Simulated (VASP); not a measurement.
Write an ASE script for VASP 6.6.1 that does the following.

```
Task                   : density of states
Functional             : RPBE
Potentials or basis    : VASP PAW PBE potentials, release 64 (Zr_sv, Mn_pv)
Cutoff                 : 520 eV
k mesh                 : 6 × 6 × 6
Occupations            : gaussian, width 0.01 eV
Spin                   : collinear spin, zero start
Starting moments       : [0.0, 0.0, 0.0, 0.0] μB
Hubbard terms          : Mn d U = 6.2 eV, J = 1.0 eV, Zr d U = 2 eV, J = 1.0 eV
LDAUTYPE               : 1
Hund's J               : 1
Further INCAR settings : ALGO = Normal; EDIFF = 1.00e-06; NBANDS = 36
```

The structure of Zr3Mn lies in Zr3Mn.xyz:

```xyz
4
Lattice="4.3732200000 0.0000000000 0.0000000000 0.0000000000 4.3732200000 0.0000000000 0.0000000000 0.0000000000 4.3732200000" Properties=species:S:1:pos:R:3 pbc="T T T"
Zr     2.1894525930      2.0766803689      0.0104826083
Zr     2.1642540994     -0.0391359458      2.2173274973
Zr     0.0193777378      2.1794903978      2.1311881829
Mn    -0.0102377080     -0.0130234492      0.0376621706
```

The cell comes from a database or a generator and needn't be the stable form of this composition.

The cell isn't the ideal one: atoms moved at random, drawn with an rms of 0.1 Å.

The input as run:

run.py

```python
from ase.calculators.vasp import Vasp
from ase.dft.dos import DOS
from ase.io import read

atoms = read('Zr3Mn.xyz')
calc = Vasp(
    directory='calc',
    xc='rpbe',
    pp='PBE',
    setups='recommended',
    prec='Accurate',
    encut=520,
    ediff=1e-06,
    ismear=0,
    sigma=0.01,
    lreal=False,
    lasph=True,
    nelm=120,
    algo='Normal',
    isif=2,
    lwave=False,
    lcharg=False,
    ispin=2,
    lorbit=11,
    lmaxmix=4,
    ldautype=1,
    ldauprint=1,
    ldau_luj={'Mn': {'L': 2, 'U': 6.2, 'J': 1.0}, 'Zr': {'L': 2, 'U': 2, 'J': 1.0}},
    kpts=[6, 6, 6],
    gamma=True,
    nbands=36,
    magmom=[0.0, 0.0, 0.0, 0.0],
)
atoms.calc = calc

print('energy (eV):', atoms.get_potential_energy())
print('free energy (eV):', atoms.get_potential_energy(force_consistent=True))
print('forces (eV/A):')
print(atoms.get_forces())
print('stress (eV/A^3, Voigt):', atoms.get_stress())
print('Fermi level (eV):', calc.get_fermi_level())
print('moment (muB):', atoms.get_magnetic_moment())
print('site moments (muB):', atoms.get_magnetic_moments())
dos = DOS(calc, width=0.05, window=(-10, 10), npts=301)
print('E - E_F (eV), DOS (1/eV)')
for e, g in zip(dos.get_energies(), dos.get_dos()):
    print(f'{e:8.3f} {g:10.4f}')
```

Potentials or basis: VASP PAW PBE potentials, release 64 (Zr_sv, Mn_pv).

Command:

```bash
$ python run.py
```

Results of the run:

The pressure is -1.1 GPa. The largest force is 0.362 eV/Å. The band gap on the k mesh is none (metal or under the smearing width), the net moment is 0.08 μB per cell and the valence electrons inside the program's atomic spheres are Zr 9.80; Mn 11.54.

Caveat: the PAW data sets were made with another functional, which shifts forces and pressure a little; the U is typed as a test and isn't derived for this compound.

Wall time 28 min on 1 thread of AMD EPYC 9R45 96-Core Processor (Zen 5), on a shared host, peak memory 0.58 GiB.
